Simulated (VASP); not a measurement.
# IrOs (P-6m2) in VASP: a series of runs

The runs below take IrOs through single point, with PBEsol.

Program: VASP 6.6.1. These are calculated values, not measurements. Logs are shortened: lines on timing, memory, paths and dates and some standing lists are left out, and cuts for length are marked.

## (1) The cell of the first run

It takes space group P-6m2 (No. 187, hexagonal). The conventional cell has a = 2.725 Å, b = 2.725 Å, c = 4.332 Å, α = 90.00°, β = 90.00°, γ = 120.00°. Within 3.5 Å of Os (site symmetry -6m2) lie 6 Ir at 2.68 Å and 6 Os at 2.73 Å. Ir (site symmetry -6m2) has 6 Os at 2.68 Å and 6 Ir at 2.73 Å within 3.5 Å.

## (2) Single point, PBEsol

INCAR

```
SYSTEM = IrOs
  ALGO = Normal
  EDIFF = 1E-6
  ENCUT = 520
  GGA = PS
  ISIF = 2
  ISMEAR = -1
  LASPH = .True.
  LCHARG = .True.
  LELF = .True.
  LREAL = .False.
  LVHAR = .True.
  LWAVE = .False.
  NBANDS = 16
  NELM = 60
  PREC = Accurate
  SIGMA = 0.1
```

KPOINTS

```
k-points
0
Gamma
  12 12 7
  0 0 0
```

POSCAR

```
IrOs
1.0
    2.7252068814      0.0000000000      0.0000000000
   -1.3626039374      2.3600989021      0.0000000000
    0.0000000000      0.0000000000      4.3316144470
Os Ir
1 1
Direct
    0.3333333333      0.6666666667      0.0000000000
    0.6666666667      0.3333333333      0.5000000000
```

Potentials or basis: VASP PAW PBE potentials, release 64 (Os, Ir).

On the command line:

```
> cat potpaw_PBE.64/Os/POTCAR potpaw_PBE.64/Ir/POTCAR > POTCAR
> mpirun -np 1 vasp_std > vasp.out
```

OUTCAR:

```text
SYSTEM = IrOs
   EDIFF = 1E-6
   ENCUT = 520
   GGA = PS
   ISIF = 2
   ISMEAR = -1
   LASPH = .True.
   LREAL = .False.
   NELM = 60
   PREC = Accurate

 ion  position               nearest neighbor table
   1  0.333  0.667  0.000-   2 2.68   2 2.68   2 2.68   2 2.68   2 2.68   2 2.68
   2  0.667  0.333  0.500-   1 2.68   1 2.68   1 2.68   1 2.68   1 2.68   1 2.68

  LATTYP: Found a hexagonal cell.
 ALAT       =     2.7252068814
 C/A-ratio  =     1.5894626117

  Lattice vectors:

 A1 = (   2.7252068814,   0.0000000000,   0.0000000000)
 A2 = (  -1.3626039374,   2.3600989021,   0.0000000000)
 A3 = (   0.0000000000,   0.0000000000,   4.3316144470)

Analysis of symmetry for initial positions (statically):
=====================================================================
 Subroutine PRICEL returns:
 Original cell was already a primitive cell.

 Routine SETGRP: Setting up the symmetry group for a
 hexagonal supercell.

 Subroutine GETGRP returns: Found 12 space group operations
 (whereof 12 operations were pure point group operations)
 out of a pool of 24 trial point group operations.

The static configuration has the point symmetry D_3h.

Analysis of symmetry for dynamics (positions and initial velocities):
=====================================================================
 Subroutine PRICEL returns:
 Original cell was already a primitive cell.

 Routine SETGRP: Setting up the symmetry group for a
 hexagonal supercell.

 Subroutine GETGRP returns: Found 12 space group operations
 (whereof 12 operations were pure point group operations)
 out of a pool of 24 trial point group operations.

The dynamic configuration has the point symmetry D_3h.

 Subroutine INISYM returns: Found 12 space group operations
 (whereof 12 operations are pure point group operations),
 and found     1 'primitive' translations

----------------------------------------------------------------------------------------

                                     Primitive cell

  volume of cell :      27.8599

  direct lattice vectors                    reciprocal lattice vectors
     2.725206881  0.000000000  0.000000000     0.366944619  0.211855606  0.000000000
    -1.362603937  2.360098902  0.000000000     0.000000000  0.423711057  0.000000000
     0.000000000  0.000000000  4.331614447     0.000000000  0.000000000  0.230860805

  length of vectors
     2.725206881  2.725207573  4.331614447     0.423711164  0.423711057  0.230860805

[... 79 lines left out ...]
   NELM   =     60;   NELMIN=  2; NELMDL= -5     # of ELM steps
   EDIFF  = 0.1E-05   stopping-criterion for ELM
   LREAL  =      F    real-space projection
   EDIFFG = 0.1E-04   stopping-criterion for IOM
   NSW    =      0    number of steps for IOM
   IBRION =     -1    ionic relax: 0-MD 1-quasi-New 2-CG
   NFREE  =      0    steps in history (QN), initial steepest desc. (CG)
   ISIF   =      2    stress and relaxation
   ISYM   =      2    0-nonsym 1-usesym 2-fastsym
   POTIM  = 0.5000    time-step for ionic-motion
   TEBEG  =    0.0;   TEEND  =   0.0 temperature during run
   PSTRESS=    0.0 pullay stress
   NELECT =      17.0000    total number of electrons
   NUPDOWN=      -1.0000    fix difference up-down
   EMIN   =  10.00;   EMAX   =-10.00  energy-range for DOS
   EFERMI =   0.00;   METHOD = LEGACY
   ISMEAR =    -1;   SIGMA  =   0.10  broadening in eV -4-tet -1-fermi 0-gaus
   EFERMI_NEDOS =   21; number of points for ismear=-14 and -15
   IALGO  =     38    algorithm
   IMIX   =      4    mixing-type and parameters
     AMIX     =   0.40;   BMIX     =  1.00
     AMIX_MAG =   1.60;   BMIX_MAG =  1.00
  volume/ion in A,a.u.               =      13.93        94.00
  Fermi-wavevector in a.u.,A,eV,Ry     =   1.388560  2.623998 26.233377  1.928099
  Thomas-Fermi vector in A             =   2.512674
   LORBIT       =      0    0 simple, 1 ext, 2 COOP (PROOUT), +10 PAW based schemes
   GGA     = PS    functional components
   LHFCALC =     F    Hartree Fock is set to
   AEXX    =    0.0000 exact exchange contribution
   IVDW    =     0    specifies the selected vdW correction
   LEPSILON=     F    determine dielectric tensor
   LRPA    =     F    only Hartree local field effects (RPA)
 non-spin polarized calculation
  energy-cutoff  :      520.00
  volume of cell :       27.86
 maximum number of plane-waves:       766
   NGX = 11   NGY = 11   NGZ = 17

 number of electron      16.9999999 magnetization

 Free energy of the ion-electron system (eV)
  ---------------------------------------------------
  ext. energy  EPLUGINS =         0.00000000
  ---------------------------------------------------
  free energy    TOTEN  =       -22.02837696 eV

  energy without entropy =      -21.97723029  energy(sigma->0) =      -22.00280363

 E-fermi :  10.1953     XC(G=0): -14.1860

 val. band max:       10.1791723039   @ k =   0.5000   0.0000   0.2857
 cond. band min:      10.1966972082   @ k =   0.2500   0.1667   0.2857
 fundamental gap:      0.0175249044
 Fermi energy:        10.1953222385

 k-point     1 :       0.0000    0.0000    0.0000
  band No.  band energies     occupation
      1      -1.2603      2.00000
      2       1.8746      2.00000
      3       6.2812      2.00000
      4       6.2812      2.00000
      5       6.6078      2.00000
      6       7.4637      2.00000
[... 433 lines left out ...]
      3       4.1285      2.00000
      4       5.2715      2.00000
      5       6.4815      2.00000
      6       6.6327      2.00000
[... 8 lines left out ...]
     15      24.6162      0.00000
     16      25.1053      0.00000

 [... further k-points ...]

------------------------ aborting loop because EDIFF is reached ----------------------------------------

  FORCE on cell =-STRESS in cart. coord.  units (eV):
  Direction    XX          YY          ZZ          XY          YZ          ZX
  --------------------------------------------------------------------------------------
  -------------------------------------------------------------------------------------
  Total        0.2351841      0.2351842      0.7274148     -0.0000000     -0.0000000     -0.0000000
  in kB       13.5250581     13.5250639     41.8324445     -0.0000028     -0.0000000     -0.0000000
  external PRESSURE =      22.9608555 kB  Pullay stress =       0.0000000 kB

 VOLUME and BASIS-vectors are now :
 -----------------------------------------------------------------------------
  energy-cutoff  :      520.00
  volume of cell :       27.86
      direct lattice vectors                 reciprocal lattice vectors
     2.725206881  0.000000000  0.000000000     0.366944619  0.211855606  0.000000000
    -1.362603937  2.360098902  0.000000000     0.000000000  0.423711057  0.000000000
     0.000000000  0.000000000  4.331614447     0.000000000  0.000000000  0.230860805

 POSITION                                       TOTAL-FORCE (eV/Angst)
 -----------------------------------------------------------------------------------
     -0.00000      1.57340      0.00000         0.000000      0.000000      0.000000
      1.36260      0.78670      2.16581        -0.000000     -0.000000      0.000000
 -----------------------------------------------------------------------------------
    total drift:                               -0.000000     -0.000000      0.000000

  FREE ENERGIE OF THE ION-ELECTRON SYSTEM (eV)
  ---------------------------------------------------
  free  energy   TOTEN  =       -22.0283769603 eV

  energy  without entropy=      -21.9772302913  energy(sigma->0) =      -22.00280363
```

stdout:

```text
POSCAR found type information on POSCAR OsIr
 POSCAR found :  2 types and       2 ions
 scaLAPACK will be used
 -----------------------------------------------------------------------------
|                                                                             |
|                                                                             |
|     You enforced a specific xc type in the INCAR file but a different       |
|     I HOPE YOU KNOW WHAT YOU ARE DOING!                                     |
|                                                                             |
 -----------------------------------------------------------------------------

 LDA part: xc-table for (Slater+PW92), standard interpolation
 POSCAR, INCAR and KPOINTS ok, starting setup
 FFT: planning ... GRIDC
 FFT: planning ... GRID_SOFT
 FFT: planning ... GRID
 WAVECAR not read
 entering main loop
```

It took 21 s on 1 thread of Intel Xeon Platinum 8488C (Sapphire Rapids), shared host; peak memory 0.17 GiB.

What came out:

| Item | Value |
| --- | --- |
| Free energy | -22.0284 eV |
| Pressure | 2.3 GPa |

Caveat: the PAW data sets were made with another functional, which shifts forces and pressure a little; spin-orbit coupling is left out, which moves the levels of the heavy elements.

## (3) Single point, PBEsol

This run uses another cell than the first one, of 14.21 Å³/atom, 1.020 times its volume.

INCAR

```
SYSTEM = IrOs
PREC = Accurate
ENCUT = 520
EDIFF = 1E-6
ISMEAR = -1
SIGMA = 0.1
LREAL = .False.
LASPH = .True.
NELM = 60
ALGO = Normal
ISIF = 2
LWAVE = .False.
LCHARG = .False.
GGA = PS
NBANDS = 16
```

KPOINTS

```
regular mesh
0
Gamma
  12 12 7
  0 0 0
```

POSCAR

```
IrOs
1.0
    2.7436210000      0.0000000000      0.0000000000
   -1.3718110000      2.3760460000      0.0000000000
    0.0000000000      0.0000000000      4.3608830000
Os Ir
1 1
Direct
    0.3333333333      0.6666666667      0.0000000000
    0.6666666667      0.3333333333      0.5000000000
```

Potentials or basis: VASP PAW PBE potentials, release 64 (Os, Ir).

On the command line:

```
> cat potpaw_PBE.64/Os/POTCAR potpaw_PBE.64/Ir/POTCAR > POTCAR
> mpirun -np 1 vasp_std > vasp.out
```

Run time: 19 s. Hardware: 1 thread of Intel Xeon Platinum 8488C (Sapphire Rapids), shared host; peak memory 0.17 GiB.

It converged, with:

| Item | Value |
| --- | --- |
| Free energy | -22.0220 eV |
| Pressure | -5.9 GPa |

Stress tensor (GPa, compression positive):
```
-6.63  0.00  0.00
 0.00 -6.63  0.00
 0.00  0.00 -4.44
```

Levels at points of the mesh, in eV from the Fermi level:
```
           k point  band 4  band 5  band 6  band 7  band 8  band 9  band 10  band 11  band 12  band 13
(0.00, 0.00, 0.00)   -3.79   -3.48   -2.65   -2.65   -2.31   -2.31    -0.56     0.87     0.87     7.85
(0.50, 0.00, 0.00)   -4.10   -3.43   -3.20   -2.56    0.62    1.69     2.13     3.26     4.91     8.52
```

Caveat: the PAW data sets were made with another functional, which shifts forces and pressure a little; spin-orbit coupling is left out, which moves the levels of the heavy elements.

## (4) Single point, PBEsol

This run uses another cell than the first one, of 14.50 Å³/atom, 1.041 times its volume.

INCAR

```
  PREC = Accurate
  ENCUT = 520
  EDIFF = 1E-6
  ISMEAR = -1
  SIGMA = 0.1
  LREAL = F
  LASPH = T
  NELM = 80
  ALGO = Normal
  ISIF = 2
  LWAVE = F
  LCHARG = T
  GGA = PS
  LELF = T
  LVHAR = T
  NBANDS = 16
```

KPOINTS

```
Automatic mesh
0
Gamma
  12 12 7
```

POSCAR

```
IrOs
1.0
    2.7617912050      0.0000000000      0.0000000000
   -1.3808961058      2.3917818626      0.0000000000
    0.0000000000      0.0000000000      4.3897638615
Os Ir
1 1
Direct
    0.3333333333      0.6666666667      0.0000000000
    0.6666666667      0.3333333333      0.5000000000
```

Potentials or basis: VASP PAW PBE potentials, release 64 (Os, Ir).

On the command line:

```
> cat potpaw_PBE.64/Os/POTCAR potpaw_PBE.64/Ir/POTCAR > POTCAR
> mpirun -np 1 vasp_std > vasp.out
```

OUTCAR:

```text
PREC = Accurate
   ENCUT = 520
   EDIFF = 1E-6
   ISMEAR = -1
   LREAL = F
   LASPH = T
   NELM = 80
   ISIF = 2
   GGA = PS

 ion  position               nearest neighbor table
   1  0.333  0.667  0.000-   2 2.71   2 2.71   2 2.71   2 2.71   2 2.71   2 2.71
   2  0.667  0.333  0.500-   1 2.71   1 2.71   1 2.71   1 2.71   1 2.71   1 2.71

  LATTYP: Found a hexagonal cell.
 ALAT       =     2.7617912050
 C/A-ratio  =     1.5894626116

  Lattice vectors:

 A1 = (   2.7617912050,   0.0000000000,   0.0000000000)
 A2 = (  -1.3808961058,   2.3917818626,   0.0000000000)
 A3 = (   0.0000000000,   0.0000000000,   4.3897638615)

Analysis of symmetry for initial positions (statically):
=====================================================================
 Subroutine PRICEL returns:
 Original cell was already a primitive cell.

 Routine SETGRP: Setting up the symmetry group for a
 hexagonal supercell.

 Subroutine GETGRP returns: Found 12 space group operations
[... 156 lines left out ...]

 Free energy of the ion-electron system (eV)
  ---------------------------------------------------
  ext. energy  EPLUGINS =         0.00000000
  ---------------------------------------------------
  free energy    TOTEN  =       -21.98831759 eV

  energy without entropy =      -21.93335436  energy(sigma->0) =      -21.96083597

 E-fermi :   9.5274     XC(G=0): -13.9549

 val. band max:        9.5136812486   @ k =   0.5000   0.0000   0.2857
 cond. band min:       9.5288078803   @ k =   0.2500   0.1667   0.2857
 fundamental gap:      0.0151266317
 Fermi energy:         9.5274245181

 k-point     1 :       0.0000    0.0000    0.0000
  band No.  band energies     occupation
      1      -1.5067      2.00000
      2       1.6318      2.00000
      3       5.8543      2.00000
      4       5.8543      2.00000
      5       6.1549      2.00000
      6       6.9649      2.00000
[... 433 lines left out ...]
      3       3.7906      2.00000
      4       4.8849      2.00000
      5       6.0396      2.00000
      6       6.1700      2.00000
[... 8 lines left out ...]
     15      23.5911      0.00000
     16      24.2911      0.00000

 [... further k-points ...]
[... 5 lines left out ...]
  --------------------------------------------------------------------------------------
  -------------------------------------------------------------------------------------
  Total       -2.4783178     -2.4783189     -2.1851943      0.0000005      0.0000000      0.0000000
  in kB     -136.9348551   -136.9349146   -120.7388597      0.0000288      0.0000000      0.0000000
  external PRESSURE =    -131.5362098 kB  Pullay stress =       0.0000000 kB

 VOLUME and BASIS-vectors are now :
 -----------------------------------------------------------------------------
  energy-cutoff  :      520.00
  volume of cell :       29.00
      direct lattice vectors                 reciprocal lattice vectors
     2.761791205  0.000000000  0.000000000     0.362083853  0.209049241  0.000000000
    -1.380896106  2.391781863  0.000000000     0.000000000  0.418098329  0.000000000
     0.000000000  0.000000000  4.389763861     0.000000000  0.000000000  0.227802686

 POSITION                                       TOTAL-FORCE (eV/Angst)
 -----------------------------------------------------------------------------------
     -0.00000      1.59452      0.00000        -0.000000      0.000000      0.000000
      1.38090      0.79726      2.19488         0.000000     -0.000000      0.000000
 -----------------------------------------------------------------------------------
    total drift:                               -0.000000     -0.000000      0.000000

  FREE ENERGIE OF THE ION-ELECTRON SYSTEM (eV)
  ---------------------------------------------------
  free  energy   TOTEN  =       -21.9883175881 eV

  energy  without entropy=      -21.9333543584  energy(sigma->0) =      -21.96083597
```

It took 24 s on 1 thread of Intel Xeon Platinum 8488C (Sapphire Rapids), shared host; peak memory 0.18 GiB.

What came out:

| Quantity | Value |
| --- | --- |
| Free energy | -21.9883 eV |
| Pressure | -13.2 GPa |

Stress tensor (GPa, compression positive):
```
-13.69   0.00   0.00
  0.00 -13.69   0.00
  0.00   0.00 -12.07
```

Levels at points of the mesh, in eV from the Fermi level:
| k point | band 6 | band 7 | band 8 | band 9 | band 10 | band 11 |
| --- | --- | --- | --- | --- | --- | --- |
| (0.00, 0.00, 0.00) | -2.56 | -2.56 | -2.24 | -2.24 | -0.52 | 0.84 |
| (0.50, 0.00, 0.00) | -3.11 | -2.49 | 0.60 | 1.63 | 2.06 | 3.16 |

Caveat: the PAW data sets were made with another functional, which shifts forces and pressure a little; spin-orbit coupling is left out, which moves the levels of the heavy elements.

## (5) The runs side by side

```csv
cell,gap on the mesh (eV),pressure (GPa)
"a = 2.725, b = 2.725, c = 4.332 Å, angles 90.0, 90.0, 120.0°, 2 atoms",none,2.3
"a = 2.744, b = 2.744, c = 4.361 Å, angles 90.0, 90.0, 120.0°, 2 atoms",none,-5.9
"a = 2.762, b = 2.762, c = 4.390 Å, angles 90.0, 90.0, 120.0°, 2 atoms",none,-13.2
```

Alike in all rows: task single point; level PBEsol; potentials or basis VASP PAW PBE potentials, release 64 (Os, Ir); no spin polarisation; k mesh 12 × 12 × 7; cutoff (eV) 520; smearing fermi-dirac 0.1 eV.

Caveats: the PAW data sets were made with another functional, which shifts forces and pressure a little; spin-orbit coupling is left out, which moves the levels of the heavy elements.

Absolute energies hang on the potentials; compare differences alone.
